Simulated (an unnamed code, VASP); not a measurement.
# Cross-check of Ta2O5 between VASP and the unnamed code

One calculation is typed for both programs; each brings its own data sets. How far apart do they land? The cell is taken from a series of runs on this material, whose earlier steps may have relaxed, scaled, displaced or heated it; both programs get it as it stands.

Program: the unnamed code. Level of theory: plane waves, with VASP 6.6.1 beside it; PBEsol. Results are calculated unless marked as measured.

## (1) The structure

The structure is monoclinic, space group C2/m (No. 12). Conventional cell: a = 12.991 Å, b = 3.838 Å, c = 3.865 Å, α = 90.00°, β = 90.21°, γ = 90.00°. Ta has 6 O at 1.89 to 2.19 Å nearest. Nearest to O lie 2 Ta at 1.89 to 1.98 Å. Nearest to O lie 3 Ta at 1.99 to 2.19 Å. Nearest to O lie 2 Ta at 1.90 Å. Farther neighbours and most contacts between anions are not listed.

Coordinates:

```cif
data_structure
_symmetry_space_group_name_H-M 'C2/m'
_symmetry_Int_Tables_number 12
_cell_length_a 12.9907
_cell_length_b 3.8385
_cell_length_c 3.8652
_cell_angle_alpha 90.000
_cell_angle_beta 90.211
_cell_angle_gamma 90.000
_cell_volume 192.73
loop_
_atom_site_label
_atom_site_type_symbol
_atom_site_symmetry_multiplicity
_atom_site_Wyckoff_symbol
_atom_site_fract_x
_atom_site_fract_y
_atom_site_fract_z
_atom_site_occupancy
Ta1 Ta 4 i 0.35382 0.50000 0.48309 1
O1 O 4 i 0.35046 0.50000 0.99492 1
O2 O 4 i 0.31487 0.00000 0.49909 1
O3 O 2 c 0.00000 0.00000 0.50000 1
```

## (2) VASP: relaxation of cell and atoms, PBEsol

The relaxed volume is the usual yardstick between codes: in a stiff, nearly cubic crystal its relative difference is about their pressure difference at one cell divided by the bulk modulus.

Lines of VASP's logs that name or quote its potential files are left out.

INCAR reads:

```
SYSTEM = Ta2O5
PREC = Accurate
ENCUT = 600
EDIFF = 1E-07
NELM = 120
ISMEAR = 0
SIGMA = 0.02
LREAL = .FALSE.
ALGO = Normal
GGA = PS
NBANDS = 33
LASPH = .TRUE.
LORBIT = 11
LWAVE = .FALSE.
LCHARG = .FALSE.
ISIF = 3
IBRION = 2
NSW = 80
EDIFFG = -0.005
GGA_COMPAT = .FALSE.
NELMIN = 4
EFERMI = MIDGAP
KPAR = 2
```

POSCAR reads:

```
Ta2O5
1.0
    3.8285980000      0.0049650000     -0.2749240000
   -0.0034400000      3.8651570000      0.0223610000
   -1.4494840000     -0.0634370000      6.6158630000
Ta O
2 5
Direct
    0.8518876600      0.0169238949      0.0538192716
    0.5595257611      0.9830982478      0.4690499184
    0.8551872234      0.5050960025      0.0605302046
    0.5562261977      0.4949261401      0.4623389855
    0.3908260885      0.0009209759      0.1317081200
    0.0205873327      0.9991011668      0.3911610701
    0.7057067106      0.0000110713      0.7614345950
```

KPOINTS reads:

```
Automatic mesh
0
Gamma
6 6 6
0 0 0
```

Potentials, in the order of the species: Ta_pv and O (PBE family, release 64).

Run with:

```bash
$ mpirun -np 2 vasp_std
```

Numbers of over 12 decimals in the logs are rounded to 6 here.

The log of the run:

```text
[banner, memory and clock lines left out]
running    2 mpi-ranks, on    1 nodes
 distrk:  each k-point on    1 cores,    2 groups
 distr:  one band on    1 cores,    1 groups

 POSCAR found type information on POSCAR TaO
 POSCAR found :  2 types and       7 ions
|                                                                             |
|               ----> ADVICE to this user running VASP <----                  |
|                                                                             |
|     You enforced a specific xc type in the INCAR file but a different       |
|     [... a line on the potential file left out ...]
|     I HOPE YOU KNOW WHAT YOU ARE DOING!                                     |
|                                                                             |

|                                                                             |
|           W    W    AA    RRRRR   N    N  II  N    N   GGGG   !!!           |
|           W    W   A  A   R    R  NN   N  II  NN   N  G    G  !!!           |
|           W    W  A    A  R    R  N N  N  II  N N  N  G       !!!           |
|           W WW W  AAAAAA  RRRRR   N  N N  II  N  N N  G  GGG   !            |
|           WW  WW  A    A  R   R   N   NN  II  N   NN  G    G                |
|           W    W  A    A  R    R  N    N  II  N    N   GGGG   !!!           |
|                                                                             |
|     Inconsistent Bravais lattice types found for crystalline and            |
|     reciprocal lattice:                                                     |
|                                                                             |
|        Crystalline: triclinic                                               |
|        Reciprocal : base-centered monoclinic                                |
|                    (instead of triclinic)                                   |
|                                                                             |
|     In most cases this is due to inaccuracies in the specification of       |
|     the crytalline lattice vectors.                                         |
|                                                                             |
|     Suggested SOLUTIONS:                                                    |
|      ) Refine the lattice parameters of your structure,                     |
|      ) and/or try changing SYMPREC.                                         |
|                                                                             |

 LDA part: xc-table for (Slater+PW92), standard interpolation
 POSCAR, INCAR and KPOINTS ok, starting setup
 FFT: planning ... GRIDC
 FFT: planning ... GRID_SOFT
 FFT: planning ... GRID
 WAVECAR not read
 entering main loop
       N       E                     dE             d eps       ncg     rms          rms(c)
DAV:   1     0.497552407377E+03    0.49755E+03   -0.31203E+04  7392   0.175E+03
DAV:   2    -0.513721812694E+02   -0.54892E+03   -0.53602E+03  9239   0.454E+02
DAV:   3    -0.842634566726E+02   -0.32891E+02   -0.32763E+02  9046   0.114E+02
DAV:   4    -0.847026456665E+02   -0.43919E+00   -0.43854E+00  8935   0.145E+01
DAV:   5    -0.847097334656E+02   -0.70878E-02   -0.70840E-02  8984   0.178E+00    0.498E+01
DAV:   6    -0.716346167850E+02    0.13075E+02   -0.65220E+01  8838   0.514E+01    0.191E+01
DAV:   7    -0.712680447493E+02    0.36657E+00   -0.35187E+00  8800   0.118E+01    0.120E+01
DAV:   8    -0.711491832694E+02    0.11886E+00   -0.47299E-01  9196   0.569E+00    0.168E+00
DAV:   9    -0.711406140573E+02    0.85692E-02   -0.37598E-02  8735   0.149E+00    0.383E-01
DAV:  10    -0.711406059584E+02    0.80989E-05   -0.62416E-03  8719   0.531E-01    0.168E-01
DAV:  11    -0.711413560059E+02   -0.75005E-03   -0.10740E-03  8742   0.218E-01    0.412E-02
DAV:  12    -0.711414927034E+02   -0.13670E-03   -0.22415E-04  9033   0.111E-01    0.492E-02
DAV:  13    -0.711415460386E+02   -0.53335E-04   -0.47832E-05  8567   0.394E-02    0.627E-03
DAV:  14    -0.711415570880E+02   -0.11049E-04   -0.12995E-05  9189   0.175E-02    0.486E-03
DAV:  15    -0.711415575298E+02   -0.44181E-06   -0.12389E-06  9067   0.630E-03    0.884E-04
DAV:  16    -0.711415575800E+02   -0.50190E-07   -0.20144E-07  7215   0.292E-03
   1 F= -.71141558E+02 E0= -.71141558E+02  d E =-.711416E+02
[... from here on, the cycles between the ionic steps are left out ...]
  20 F= -.71142949E+02 E0= -.71142949E+02  d E =-.172294E-04
  21 F= -.71142966E+02 E0= -.71142966E+02  d E =-.334180E-04
  22 F= -.71142967E+02 E0= -.71142967E+02  d E =-.347024E-04
  23 F= -.71142970E+02 E0= -.71142970E+02  d E =-.382106E-04
  24 F= -.71142979E+02 E0= -.71142979E+02  d E =-.852215E-05
  25 F= -.71143003E+02 E0= -.71143003E+02  d E =-.324838E-04
  26 F= -.71143031E+02 E0= -.71143031E+02  d E =-.605347E-04
  27 F= -.71143048E+02 E0= -.71143048E+02  d E =-.173491E-04
  28 F= -.71143071E+02 E0= -.71143071E+02  d E =-.399612E-04
  29 F= -.71143083E+02 E0= -.71143083E+02  d E =-.119668E-04
  30 F= -.71143090E+02 E0= -.71143090E+02  d E =-.194770E-04
 curvature:  -4.03 expect dE=-0.136E-03 dE for cont linesearch -0.150E-08
 trial: gam= 0.64560 g(F)=  0.711E-05 g(S)=  0.267E-04 ort = 0.337E-06 (trialstep = 0.507E+00)
 search vector abs. value=  0.162E-03
 bond charge predicted
       N       E                     dE             d eps       ncg     rms          rms(c)
DAV:   1    -0.711430861468E+02    0.41915E-05   -0.83862E-03  7392   0.637E-01    0.282E-02
DAV:   2    -0.711431058429E+02   -0.19696E-04   -0.40926E-04  7476   0.132E-01    0.146E-02
DAV:   3    -0.711431027667E+02    0.30762E-05   -0.98158E-06  8860   0.221E-02    0.739E-03
DAV:   4    -0.711431013864E+02    0.13804E-05   -0.26443E-06  8680   0.105E-02    0.283E-03
DAV:   5    -0.711431012820E+02    0.10431E-06   -0.44446E-07  8179   0.471E-03    0.233E-03
DAV:   6    -0.711431012615E+02    0.20514E-07   -0.54807E-08  3870   0.158E-03
  31 F= -.71143101E+02 E0= -.71143101E+02  d E =-.109871E-04
 trial-energy change:   -0.000011  1 .order   -0.000011   -0.000017   -0.000004
 step:   0.6722(harm=  0.6722)  dis= 0.00081  next Energy=   -71.143102 (dE=-0.114E-04)
 reached required accuracy - stopping structural energy minimisation
```

OUTCAR, selected parts (step 2):

```text
ion  position               nearest neighbor table
   1  0.852  0.017  0.054-   3 1.89   7 1.90   3 1.98   5 1.99   5 1.99   6 2.19   2 3.31   2 3.31

  LATTYP: Found a triclinic cell.
 ALAT       =     5.4473824798
 B/A-ratio  =     0.7095560532
 C/A-ratio  =     2.1271403301
 COS(alpha) =     0.0020687110
 COS(beta)  =     0.5849949684
 COS(gamma) =     0.7095621062

 Subroutine GETGRP returns: Found  2 space group operations
 (whereof  1 operations were pure point group operations)

The static configuration has the point symmetry C_1 .
 The point group associated with its full space group is S_2 .

 Found    112 irreducible k-points:

   k-points           NKPTS =    112   k-points in BZ     NKDIM =    112   number of bands    NBANDS=     33

   dimension x,y,z NGX =    32 NGY =   32 NGZ =   54
   dimension x,y,z NGXF=    64 NGYF=   64 NGZF=  108

   ENCUT  =  600.0 eV  44.10 Ry    6.64 a.u.   7.67  7.72 13.53*2*pi/ulx,y,z

   NELECT =      52.0000    total number of electrons

 k-points in reciprocal lattice and weights: Automatic mesh
   0.00000000  0.00000000  0.00000000       0.005
   0.16666667  0.00000000  0.00000000       0.009
   0.16666667  0.00000000 -0.16666667       0.009
   0.33333333 -0.00000000 -0.00000000       0.009
   0.33333333 -0.00000000 -0.33333333       0.009
   0.50000000  0.00000000 -0.00000000       0.005
   0.50000000  0.00000000  0.50000000       0.005
   0.00000000  0.16666667  0.00000000       0.009
   0.16666667  0.16666667 -0.00000000       0.009
[...]
-0.00000000  0.33333333  0.50000000       0.009
  -0.00000000  0.50000000  0.50000000       0.005

 average (electrostatic) potential at core
       1 -41.4888       2 -41.4888       3 -72.5257       4 -72.5257       5 -73.4882
       6 -73.4882       7 -73.4280

 E-fermi :   1.9574

 k-point     1 :       0.0000    0.0000    0.0000
  band No.  band energies     occupation
    ...
     22      -0.1746      2.00000
     23      -0.0292      2.00000
     24       0.0951      2.00000
     25       0.2893      2.00000
     26       0.3069      2.00000
     27       3.0651      0.00000
     28       3.4779      0.00000
     29       3.6749      0.00000
     30       5.1292      0.00000
     31       5.2515      0.00000
    ...

 k-point     2 :       0.1667    0.0000    0.0000
  band No.  band energies     occupation
    ...
     22      -0.2743      2.00000
     23      -0.2205      2.00000
     24       0.0984      2.00000
     25       0.1321      2.00000
     26       0.1749      2.00000
     27       3.5545      0.00000
     28       3.7708      0.00000
     29       3.9063      0.00000
     30       4.2927      0.00000
     31       5.4255      0.00000
    ...

 k-point     3 :       0.1667    0.0000   -0.1667
  band No.  band energies     occupation
    ...
     22      -0.2743      2.00000
     23      -0.2205      2.00000
     24       0.0984      2.00000
     25       0.1321      2.00000
     26       0.1749      2.00000
     27       3.5544      0.00000
     28       3.7708      0.00000
     29       3.9063      0.00000
     30       4.2927      0.00000
     31       5.4256      0.00000
    ...

  Total       -0.0117471     -0.0087508      0.0084749      0.0003397      0.0100766      0.0010876
  in kB       -0.1946543     -0.1450045      0.1404324      0.0056297      0.1669737      0.0180226
  external PRESSURE =      -0.0664088 kB  Pullay stress =       0.0000000 kB

  energy-cutoff  :      600.00
  volume of cell :       96.69
      direct lattice vectors                 reciprocal lattice vectors
     3.834570178  0.005010416 -0.275154558     0.264950502 -0.000156433  0.058041954
    -0.003208068  3.866327711  0.025064655    -0.000175498  0.258628542  0.002263739
    -1.451464056 -0.058976979  6.625498948     0.011003962 -0.000984904  0.153333926

 POSITION                                       TOTAL-FORCE (eV/Angst)
 -----------------------------------------------------------------------------------
      3.18860      0.03575      0.12304        -0.000539     -0.001137     -0.002613
      1.46143      3.80690      2.97794         0.000539      0.001137      0.002613
      3.19022      1.94502      0.17954        -0.000006      0.001362      0.000342
      1.45981      1.89763      2.92143         0.000006     -0.001362     -0.000342
      1.30758     -0.00365      0.76566         0.000621     -0.000962     -0.002483
     -0.49212      3.84129      2.61047        -0.000621      0.000962      0.002483
      1.60089     -0.04133      4.85071         0.000000      0.000000      0.000000
 -----------------------------------------------------------------------------------
    total drift:                                0.000014      0.000006      0.000059

  FREE ENERGIE OF THE ION-ELECTRON SYSTEM (eV)
  ---------------------------------------------------
  free  energy   TOTEN  =       -71.1431012615 eV

  energy  without entropy=      -71.1431012615  energy(sigma->0) =      -71.14310126

 reached required accuracy - stopping structural energy minimisation

 total charge
# of ion       s       p       d       tot
------------------------------------------
    1        0.354   6.360   2.121   8.835
    2        0.354   6.360   2.121   8.835
    3        1.564   3.505   0.000   5.069
    4        1.564   3.505   0.000   5.069
    5        1.553   3.541   0.000   5.094
    6        1.553   3.541   0.000   5.094
    7        1.562   3.522   0.000   5.083
--------------------------------------------------
tot          8.503  30.335   4.242  43.079

[... 3 further parts left out ...]
```

The run keeps the 2 symmetry operations of its start, so it cannot find a distortion of lower symmetry.

(Continued in part 2 of 2.)

[Lines on the potential files, build, host, timing and source positions are cut from VASP's logs without a mark.]

[Logs are printed without paths, hosts, clocks, repeated set-up lines and the standing remarks that a program may print on its own settings, such as how far it seeks lower states.]

[Hosts, paths, dates, database ids (printed as entryN), source tags and the programs' standing remarks are cut or masked in the printed files.]

[VASP runs that did not converge can be left out without a line of their own.]
